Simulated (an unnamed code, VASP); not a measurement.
# Cross-check of PbS (Galena) between VASP and the unnamed code, part 2 of 2

Wanted: the spread between two codes on one cell, functional and k mesh. The cell is taken from a series of runs on this material, whose earlier steps may have relaxed, scaled, displaced or heated it; both programs get it as it stands.

VASP 6.6.1 and the unnamed code.

So far: Starting point; the unnamed code: zone-centre phonons, PBE.

**3. VASP: zone-centre phonons, PBE**

Level of this step: PBE; plane waves and PAW (S, Pb_d) (VASP).

The same cell, functional and mesh now go to VASP, with its own data sets.

Lines of VASP's logs that name or quote its potential files are left out.

INCAR reads:

```
SYSTEM = PbS
PREC = Accurate
ENCUT = 500
EDIFF = 1E-08
NELM = 120
ISMEAR = 0
SIGMA = 0.01
LREAL = .FALSE.
ALGO = Normal
GGA = PE
NBANDS = 16
LORBIT = 11
LWAVE = .FALSE.
LCHARG = .FALSE.
ISIF = 2
IBRION = 8
LEPSILON = .TRUE.
LASPH = .TRUE.
GGA_COMPAT = .FALSE.
EFERMI = MIDGAP
KPAR = 2
```

POSCAR reads:

```
PbS
1.0
    0.0000000000      3.0634965262      3.0634965262
    3.0634965262      0.0000000000      3.0634965262
    3.0634965262      3.0634965262      0.0000000000
S Pb
1 1
Direct
    0.5000000000      0.5000000000      0.5000000000
    0.0000000000      0.0000000000      0.0000000000
```

KPOINTS reads:

```
Automatic mesh
0
Gamma
16 16 16
0 0 0
```

Potentials, in the order of the species: S and Pb_d (PBE family, release 64).

Launch:

```sh
mpirun -np 2 vasp_std
```

Numbers of over 12 decimals in the logs are rounded to 6 here.

The program printed:

```text
[banner, memory and clock lines left out]
running    2 mpi-ranks, on    1 nodes
 distrk:  each k-point on    1 cores,    2 groups
 distr:  one band on    1 cores,    1 groups

 POSCAR found type information on POSCAR S Pb
 POSCAR found :  2 types and       2 ions
 LDA part: xc-table for (Slater+PW92), standard interpolation
 POSCAR, INCAR and KPOINTS ok, starting setup
 FFT: planning ... GRIDC
 FFT: planning ... GRID_SOFT
 FFT: planning ... GRID
 WAVECAR not read
 entering main loop
       N       E                     dE             d eps       ncg     rms          rms(c)
DAV:   1     0.154779907654E+03    0.15478E+03   -0.94881E+03  4648   0.124E+03
DAV:   2     0.258910594496E+01   -0.15219E+03   -0.14752E+03  5064   0.319E+02
DAV:   3    -0.903790938031E+01   -0.11627E+02   -0.11516E+02  6080   0.909E+01
DAV:   4    -0.930716688737E+01   -0.26926E+00   -0.26916E+00  5808   0.168E+01
DAV:   5    -0.931851731335E+01   -0.11350E-01   -0.11350E-01  7048   0.306E+00    0.407E+00
DAV:   6    -0.873412551761E+01    0.58439E+00   -0.18650E+00  7072   0.859E+00    0.284E+00
DAV:   7    -0.873680325869E+01   -0.26777E-02   -0.14575E-01  5744   0.195E+00    0.174E+00
DAV:   8    -0.874075787236E+01   -0.39546E-02   -0.20290E-02  5888   0.150E+00    0.444E-01
DAV:   9    -0.873996247055E+01    0.79540E-03   -0.41257E-03  7200   0.513E-01    0.130E-01
DAV:  10    -0.874028020461E+01   -0.31773E-03   -0.49891E-04  5504   0.135E-01    0.101E-01
DAV:  11    -0.874027654353E+01    0.36611E-05   -0.53147E-05  6624   0.857E-02    0.106E-02
DAV:  12    -0.874027813740E+01   -0.15939E-05   -0.40556E-06  5920   0.200E-02    0.607E-03
DAV:  13    -0.874027804875E+01    0.88655E-07   -0.22460E-07  6352   0.493E-03    0.223E-03
DAV:  14    -0.874027802527E+01    0.23476E-07   -0.15557E-07  5736   0.213E-03    0.428E-04
DAV:  15    -0.874027805121E+01   -0.25943E-07   -0.32688E-09  5184   0.410E-04    0.422E-04
DAV:  16    -0.874027808354E+01   -0.32327E-07   -0.12119E-09  4120   0.243E-04    0.385E-05
DAV:  17    -0.874027808146E+01    0.20843E-08   -0.16935E-10  3800   0.143E-04
   1 F= -.87402781E+01 E0= -.87402781E+01  d E =0.000000E+00
 Linear response reoptimize wavefunctions to high precision
DAV:   1    -0.874027808137E+01    0.90040E-10   -0.44004E-11  3896   0.682E-05
 Linear response G [H, r] |phi>, progress :
  Direction:   1
       N       E                     dE             d eps       ncg     rms
RMM:   1    -0.739420098621E+02   -0.73942E+02    0.15301E+02  6781   0.117E+02
RMM:   2    -0.725911802174E+02    0.13508E+01   -0.16992E+01  8658   0.262E+01
RMM:   3    -0.729439673776E+02   -0.35279E+00   -0.13459E+00  8706   0.918E+00
RMM:   4    -0.729732762879E+02   -0.29309E-01   -0.30510E-01  8408   0.385E+00
RMM:   5    -0.729736937204E+02   -0.41743E-03   -0.38177E-02  8344   0.139E+00
RMM:   6    -0.729736624181E+02    0.31302E-04   -0.64870E-03  8674   0.540E-01
RMM:   7    -0.729737293558E+02   -0.66938E-04   -0.14054E-03  8505   0.233E-01
RMM:   8    -0.729737139343E+02    0.15422E-04   -0.23174E-04  9156   0.100E-01
RMM:   9    -0.729737235825E+02   -0.96483E-05   -0.10259E-04  9075   0.423E-02
RMM:  10    -0.729737196701E+02    0.39125E-05   -0.27169E-05  9419   0.210E-02
RMM:  11    -0.729737203400E+02   -0.66992E-06   -0.40481E-05  8549   0.114E-02
RMM:  12    -0.729737206007E+02   -0.26067E-06   -0.53316E-05  8333   0.718E-03
RMM:  13    -0.729737200241E+02    0.57655E-06   -0.18480E-05  8046   0.519E-03
RMM:  14    -0.729737200498E+02   -0.25723E-07    0.17206E-05  7951   0.424E-03
RMM:  15    -0.729737199966E+02    0.53247E-07   -0.16366E-05  7693   0.383E-03
RMM:  16    -0.729737204418E+02   -0.44524E-06   -0.11326E-05  7446   0.361E-03
RMM:  17    -0.729737204134E+02    0.28418E-07   -0.30024E-05  7332   0.351E-03
RMM:  18    -0.729737191503E+02    0.12632E-05   -0.12493E-06  7258   0.348E-03
RMM:  19    -0.729737203833E+02   -0.12330E-05   -0.17238E-05  7104   0.344E-03
 Linear response G [H, r] |phi>, progress :
  Direction:   2
       N       E                     dE             d eps       ncg     rms
RMM:   1    -0.773536841235E+02   -0.77354E+02    0.93356E+01  6850   0.115E+02
RMM:   2    -0.894573724521E+02   -0.12104E+02   -0.16195E+01  8593   0.262E+01
RMM:   3    -0.897503976129E+02   -0.29303E+00   -0.11090E+00  8680   0.995E+00
RMM:   4    -0.898134840461E+02   -0.63086E-01   -0.31727E-01  8409   0.383E+00
RMM:   5    -0.898165907090E+02   -0.31067E-02   -0.38433E-02  8406   0.159E+00
RMM:   6    -0.898170440828E+02   -0.45337E-03   -0.66745E-03  8714   0.578E-01
RMM:   7    -0.898171905481E+02   -0.14647E-03   -0.13562E-03  8557   0.249E-01
RMM:   8    -0.898171942172E+02   -0.36692E-05   -0.18513E-04  9110   0.963E-02
RMM:   9    -0.898172043184E+02   -0.10101E-04   -0.84081E-05  9030   0.434E-02
RMM:  10    -0.898172023599E+02    0.19585E-05   -0.27204E-05  9354   0.204E-02
RMM:  11    -0.898172013223E+02    0.10376E-05   -0.19893E-05  8440   0.105E-02
[...]
RMM:   1    -0.327599376001E+01   -0.32760E+01   -0.21341E+01  7559   0.577E+00
RMM:   2    -0.348769456179E+01   -0.21170E+00   -0.82129E-02  8552   0.169E+00
RMM:   3    -0.349052315551E+01   -0.28286E-02   -0.85739E-03  8984   0.592E-01
RMM:   4    -0.349083398116E+01   -0.31083E-03   -0.79804E-04  8596   0.157E-01
RMM:   5    -0.349084117885E+01   -0.71977E-05   -0.11111E-04  8891   0.690E-02
[...]
RMM:  14    -0.232572875862E+01   -0.20556E-06    0.19276E-07 12578   0.116E-04    0.551E-06
 change of polarisation eV/A/(eV/A) component  1 :     4.315     0.482     0.278
 dielectric tensor                  component  1 :    14.580     1.517     0.874
 Linear response to external field, progress :
  Direction:   2
       N       E                     dE             d eps       ncg     rms          rms(c)
RMM:   1    -0.208208032262E+01   -0.20821E+01   -0.13149E+01 18747   0.500E+00
RMM:   2    -0.224582930682E+01   -0.16375E+00   -0.56110E-02 20757   0.144E+00    0.232E+00
RMM:   3    -0.219269935184E+01    0.53130E-01   -0.75681E-02 18625   0.182E+00    0.128E+00
RMM:   4    -0.227388855366E+01   -0.81189E-01   -0.90028E-02 20225   0.182E+00    0.311E-01
RMM:   5    -0.232152418117E+01   -0.47636E-01   -0.53229E-03 20340   0.552E-01    0.733E-02
RMM:   6    -0.232243957625E+01   -0.91540E-03   -0.79345E-04 21689   0.168E-01    0.462E-02
RMM:   7    -0.232478406849E+01   -0.23445E-02   -0.11187E-04 19967   0.638E-02    0.494E-03
RMM:   8    -0.232572108915E+01   -0.93702E-03   -0.11254E-05 21479   0.212E-02    0.107E-03
RMM:   9    -0.232570498898E+01    0.16100E-04   -0.19258E-06 20963   0.832E-03    0.628E-04
RMM:  10    -0.232573244149E+01   -0.27453E-04   -0.29972E-07 21607   0.328E-03    0.149E-04
RMM:  11    -0.232573087108E+01    0.15704E-05   -0.10140E-07 21469   0.135E-03    0.141E-04
RMM:  12    -0.232573129783E+01   -0.42675E-06   -0.10899E-07 19446   0.543E-04    0.682E-05
RMM:  13    -0.232572910445E+01    0.21934E-05   -0.75913E-08 18749   0.272E-04    0.579E-05
RMM:  14    -0.232572953250E+01   -0.42806E-06   -0.19057E-07 13429   0.124E-04    0.616E-06
 change of polarisation eV/A/(eV/A) component  2 :     0.209     4.315     0.010
 dielectric tensor                  component  2 :     0.656    14.580     0.032
 Linear response to external field, progress :
  Direction:   3
       N       E                     dE             d eps       ncg     rms          rms(c)
RMM:   1    -0.208208040197E+01   -0.20821E+01   -0.13149E+01 18746   0.500E+00
RMM:   2    -0.224582943791E+01   -0.16375E+00   -0.56110E-02 20751   0.144E+00    0.232E+00
RMM:   3    -0.219269961618E+01    0.53130E-01   -0.75683E-02 18625   0.182E+00    0.128E+00
RMM:   4    -0.227388877414E+01   -0.81189E-01   -0.90030E-02 20228   0.182E+00    0.311E-01
RMM:   5    -0.232152281785E+01   -0.47634E-01   -0.53228E-03 20346   0.552E-01    0.733E-02
RMM:   6    -0.232243986575E+01   -0.91705E-03   -0.79338E-04 21690   0.168E-01    0.462E-02
RMM:   7    -0.232478439165E+01   -0.23445E-02   -0.11191E-04 19960   0.638E-02    0.494E-03
RMM:   8    -0.232572121967E+01   -0.93683E-03   -0.11172E-05 21485   0.212E-02    0.107E-03
RMM:   9    -0.232570528642E+01    0.15933E-04   -0.18466E-06 20964   0.833E-03    0.630E-04
RMM:  10    -0.232573239113E+01   -0.27105E-04   -0.31341E-07 21615   0.328E-03    0.151E-04
RMM:  11    -0.232573113211E+01    0.12590E-05    0.99001E-08 21445   0.135E-03    0.141E-04
RMM:  12    -0.232573145732E+01   -0.32521E-06   -0.42703E-08 19466   0.544E-04    0.677E-05
RMM:  13    -0.232572922489E+01    0.22324E-05   -0.14887E-08 18745   0.272E-04    0.574E-05
RMM:  14    -0.232572965890E+01   -0.43401E-06   -0.27447E-07 13408   0.123E-04    0.609E-06
 change of polarisation eV/A/(eV/A) component  3 :    -0.049     0.168     4.315
 dielectric tensor                  component  3 :    -0.154     0.530    14.580
 Linear response DOF=           2
 Linear response progress:
  Degree of freedom:   1/  2
       N       E                     dE             d eps       ncg     rms          rms(c)
RMM:   1    -0.110511764743E+00   -0.11051E+00    0.97666E-03 23142   0.154E+00
RMM:   2    -0.107546644397E+00    0.29651E-02   -0.33970E-03 19840   0.452E-01    0.115E-01
RMM:   3    -0.108109920083E+00   -0.56328E-03   -0.61606E-04 20371   0.191E-01    0.349E-02
RMM:   4    -0.108573158041E+00   -0.46324E-03   -0.10335E-04 19736   0.690E-02    0.149E-02
RMM:   5    -0.108695794839E+00   -0.12264E-03   -0.13417E-05 20724   0.278E-02    0.103E-02
RMM:   6    -0.108695392277E+00    0.40256E-06   -0.25753E-06 20059   0.116E-02    0.289E-03
RMM:   7    -0.108707789288E+00   -0.12397E-04   -0.28561E-07 20246   0.414E-03    0.114E-03
RMM:   8    -0.108704216168E+00    0.35731E-05   -0.49900E-08 20853   0.148E-03    0.312E-04
RMM:   9    -0.108703586070E+00    0.63010E-06   -0.14564E-08 20573   0.637E-04    0.116E-04
RMM:  10    -0.108703481354E+00    0.10472E-06   -0.81436E-09 21975   0.265E-04    0.278E-05
RMM:  11    -0.108703471369E+00    0.99848E-08   -0.13245E-08 21294   0.120E-04    0.530E-06
 first order change of Fermi-energy   0.77796E-03
 force on displaced ion       1 direction 1 :   0.321   0.000   0.000
 Born effective charge ion    1 direction 1 :  -4.378   0.000   0.000
 Linear response progress:
  Degree of freedom:   2/  2
       N       E                     dE             d eps       ncg     rms          rms(c)
RMM:   1    -0.332354466875E+00   -0.33235E+00   -0.25400E-01 15430   0.500E+00
RMM:   2    -0.334053068311E+00   -0.16986E-02   -0.78109E-03 17770   0.859E-01    0.503E-02
RMM:   3    -0.333832996071E+00    0.22007E-03   -0.82460E-04 20284   0.227E-01    0.306E-02
RMM:   4    -0.333260155860E+00    0.57284E-03   -0.62236E-05 19392   0.718E-02    0.379E-03
RMM:   5    -0.333290817843E+00   -0.30662E-04   -0.82266E-06 20211   0.239E-02    0.253E-03
RMM:   6    -0.333313803417E+00   -0.22986E-04   -0.15861E-06 19679   0.926E-03    0.609E-04
RMM:   7    -0.333313441061E+00    0.36236E-06   -0.26042E-07 20588   0.352E-03    0.493E-04
RMM:   8    -0.333317510165E+00   -0.40691E-05   -0.78312E-08 19466   0.162E-03    0.111E-04
RMM:   9    -0.333317116957E+00    0.39321E-06   -0.30449E-08 19719   0.729E-04    0.434E-05
RMM:  10    -0.333316701657E+00    0.41530E-06   -0.17172E-08 20684   0.358E-04    0.259E-05
RMM:  11    -0.333316869214E+00   -0.16756E-06   -0.11511E-08 21063   0.219E-04    0.415E-06
RMM:  12    -0.333316857886E+00    0.11329E-07   -0.12435E-08 20845   0.152E-04    0.260E-06
RMM:  13    -0.333316823198E+00    0.34688E-07   -0.10971E-08 21310   0.123E-04    0.115E-06
RMM:  14    -0.333316824591E+00   -0.13938E-08   -0.10955E-08 20021   0.108E-04    0.643E-07
 first order change of Fermi-energy  -0.99497E-04
 force on displaced ion       2 direction 1 :   0.330   0.000   0.000
 Born effective charge ion    2 direction 1 :   4.378   0.000   0.000
 Born effective charges drift removed
 Linear response finished
```

Parts of OUTCAR (step 3):

```text
ion  position               nearest neighbor table
   1  0.500  0.500  0.500-   2 3.06   2 3.06   2 3.06   2 3.06   2 3.06   2 3.06
   2  0.000  0.000  0.000-   1 3.06   1 3.06   1 3.06   1 3.06   1 3.06   1 3.06

  LATTYP: Found a face centered cubic cell.
 ALAT       =     6.1269930524

 Subroutine GETGRP returns: Found 48 space group operations
 (whereof 48 operations were pure point group operations)

The static configuration has the point symmetry O_h .

 Found    145 irreducible k-points:

   k-points           NKPTS =    145   k-points in BZ     NKDIM =    145   number of bands    NBANDS=     16

   dimension x,y,z NGX =    32 NGY =   32 NGZ =   32
   dimension x,y,z NGXF=    64 NGYF=   64 NGZF=   64

   ENCUT  =  500.0 eV  36.75 Ry    6.06 a.u.   7.90  7.90  7.90*2*pi/ulx,y,z

   NELECT =      20.0000    total number of electrons

 k-points in reciprocal lattice and weights: Automatic mesh
   0.00000000  0.00000000  0.00000000       0.000
   0.06250000  0.00000000  0.00000000       0.002
   0.12500000  0.00000000  0.00000000       0.002
   0.18750000  0.00000000  0.00000000       0.002
   0.25000000  0.00000000  0.00000000       0.002
   0.31250000  0.00000000  0.00000000       0.002
   0.37500000  0.00000000  0.00000000       0.002
   0.43750000  0.00000000  0.00000000       0.002
   0.50000000  0.00000000  0.00000000       0.001
[...]
-0.31250000  0.50000000  0.18750000       0.003
  -0.25000000  0.50000000  0.25000000       0.001

 average (electrostatic) potential at core
       1 -86.2286       2 -92.6649

  Total       -0.9966688     -0.9966688     -0.9966688      0.0000000     -0.0000000     -0.0000000
  in kB      -27.7702183    -27.7702183    -27.7702183      0.0000000     -0.0000000     -0.0000000
  external PRESSURE =     -27.7702183 kB  Pullay stress =       0.0000000 kB

  energy-cutoff  :      500.00
  volume of cell :       57.50
      direct lattice vectors                 reciprocal lattice vectors
     0.000000000  3.063496526  3.063496526    -0.163212197  0.163212197  0.163212197
     3.063496526  0.000000000  3.063496526     0.163212197 -0.163212197  0.163212197
     3.063496526  3.063496526  0.000000000     0.163212197  0.163212197 -0.163212197

 POSITION                                       TOTAL-FORCE (eV/Angst)
 -----------------------------------------------------------------------------------
      3.06350      3.06350      3.06350         0.000000     -0.000000     -0.000000
      0.00000      0.00000      0.00000        -0.000000      0.000000      0.000000
 -----------------------------------------------------------------------------------
    total drift:                                0.000000     -0.000000     -0.000000

 MACROSCOPIC STATIC DIELECTRIC TENSOR (including local field effects in DFT)
 ------------------------------------------------------
          14.580290     0.000000     0.000000
           0.000000    14.580290     0.000000
          -0.000000     0.000000    14.580290
 ------------------------------------------------------

 PIEZOELECTRIC TENSOR (including local field effects)  for field in x, y, z        (C/m^2)
          XX          YY          ZZ          XY          YZ          ZX
  --------------------------------------------------------------------------------
  x     0.00000     0.00000     0.00000     0.00000     0.00000     0.00000
  y     0.00000     0.00000     0.00000     0.00000     0.00000     0.00000
  z     0.00000     0.00000     0.00000     0.00000     0.00000     0.00000

 BORN EFFECTIVE CHARGES (including local field effects) (in |e|, cummulative output)
 ---------------------------------------------------------------------------------
 ion    1
    1    -4.37776    -0.00000     0.00000
    2     0.00000    -4.37776     0.00000
    3     0.00000     0.00000    -4.37776
 ion    2
    1     4.37776     0.00000     0.00000
    2    -0.00000     4.37776     0.00000
    3     0.00000     0.00000     4.37776

 Eigenvectors and eigenvalues of the dynamical matrix
 ----------------------------------------------------

   1 f  =    0.007962 THz     0.050026 2PiTHz    0.265579 cm-1     0.032928 meV
             X         Y         Z           dx          dy          dz
      3.063497  3.063497  3.063497     0.000000   -0.370478    0.000000
      0.000000  0.000000  0.000000     0.000000   -0.928841    0.000000

   2 f  =    0.007962 THz     0.050026 2PiTHz    0.265579 cm-1     0.032928 meV
             X         Y         Z           dx          dy          dz
      3.063497  3.063497  3.063497    -0.370478    0.000000    0.000000
      0.000000  0.000000  0.000000    -0.928841    0.000000    0.000000

   3 f  =    0.007962 THz     0.050026 2PiTHz    0.265579 cm-1     0.032928 meV
             X         Y         Z           dx          dy          dz
      3.063497  3.063497  3.063497     0.000000    0.000000   -0.370478
      0.000000  0.000000  0.000000     0.000000    0.000000   -0.928841

   4 f/i=    1.685108 THz    10.587844 2PiTHz   56.209144 cm-1     6.969042 meV
             X         Y         Z           dx          dy          dz
      3.063497  3.063497  3.063497     0.000000    0.928841    0.000000
      0.000000  0.000000  0.000000     0.000000   -0.370478    0.000000

   5 f/i=    1.685108 THz    10.587844 2PiTHz   56.209144 cm-1     6.969042 meV
             X         Y         Z           dx          dy          dz
      3.063497  3.063497  3.063497     0.000000    0.000000   -0.928841
      0.000000  0.000000  0.000000     0.000000    0.000000    0.370478

   6 f/i=    1.685108 THz    10.587844 2PiTHz   56.209144 cm-1     6.969042 meV
             X         Y         Z           dx          dy          dz
      3.063497  3.063497  3.063497    -0.928841    0.000000    0.000000
      0.000000  0.000000  0.000000     0.370478    0.000000    0.000000

 MACROSCOPIC STATIC DIELECTRIC TENSOR IONIC CONTRIBUTION
 ------------------------------------------------------
           0.000000     0.000000     0.000000
           0.000000     0.000000     0.000000
           0.000000     0.000000     0.000000
 ------------------------------------------------------

 ELASTIC MODULI CONTR FROM IONIC RELAXATION (kBar)
 Direction    XX          YY          ZZ          XY          YZ          ZX
 --------------------------------------------------------------------------------
 XX           0.0000      0.0000      0.0000      0.0000      0.0000      0.0000
 YY           0.0000      0.0000      0.0000      0.0000      0.0000      0.0000
 ZZ           0.0000      0.0000      0.0000      0.0000      0.0000      0.0000
 XY           0.0000      0.0000      0.0000      0.0000      0.0000      0.0000
 YZ           0.0000      0.0000      0.0000      0.0000      0.0000      0.0000
 ZX           0.0000      0.0000      0.0000      0.0000      0.0000      0.0000
 --------------------------------------------------------------------------------

 PIEZOELECTRIC TENSOR IONIC CONTR  for field in x, y, z        (C/m^2)
          XX          YY          ZZ          XY          YZ          ZX
  --------------------------------------------------------------------------------
  x     0.00000     0.00000     0.00000     0.00000     0.00000     0.00000
  y     0.00000     0.00000     0.00000     0.00000     0.00000     0.00000
  z     0.00000     0.00000     0.00000     0.00000     0.00000     0.00000
```

The gap is read on the k-mesh alone, so it is an upper bound where the band edges lie off the mesh. Energies printed during the response cycles are not total energies of the cell. With a direct gap this small, the dielectric response converges slowly with the mesh, so tensor and charges are uncertain; a mesh that holds the point of the least gap tends to give too large a tensor. With imaginary modes the cell is no minimum, so the ionic parts of its dielectric, piezoelectric and elastic tensors have no meaning.

**4. Comparison**

Known differences besides the potentials themselves: fixed occupations in the unnamed code, narrow Gaussian smearing in VASP; VASP's response is taken on the typed mesh, the unnamed code refines its own for the field response alone; the cutoff is 420 eV in the unnamed code and 500 eV in VASP. Total energies have different zeros and are not compared.

Compared:

```tsv
quantity	unnamed code	VASP	difference
ε∞ xx	14.53	14.58	-0.33 %
ε∞ yy	14.53	14.58	-0.33 %
ε∞ zz	14.53	14.58	-0.33 %
Born charge of S1 (mean of the diagonal) (e)	-4.37	-4.38	0.00
Born charge of Pb2 (mean of the diagonal) (e)	4.37	4.38	0.00
optical mode 1 to 3 (imaginary, printed as negative) (cm⁻¹)	-56.3	-56.2	-0.1
```

Modes are paired by rising frequency, not by their patterns, so a pair may set unlike modes beside each other; they are those without the splitting of longitudinal modes.

**5. Results**

```json
{
 "r.m.s. difference of the optical zone-centre modes, each program's sorted by frequency (zone-centre phonons, PBE)": "0.13 cm⁻¹"
}
```

What this shows: The r.m.s. difference of the optical zone-centre modes, each program's sorted by frequency is 0.13 cm⁻¹ (zone-centre phonons, PBE). How closely two codes agree says nothing of how well the functional describes the real material.

[Lines on the potential files, build, host, timing and source positions are cut from VASP's logs without a mark.]

[Logs are printed without paths, hosts, clocks, repeated set-up lines and the standing remarks that a program may print on its own settings, such as how far it seeks lower states.]

[Hosts, paths, dates, database ids (printed as entryN), source tags and the programs' standing remarks are cut or masked in the printed files.]

[VASP runs that did not converge can be left out without a line of their own.]
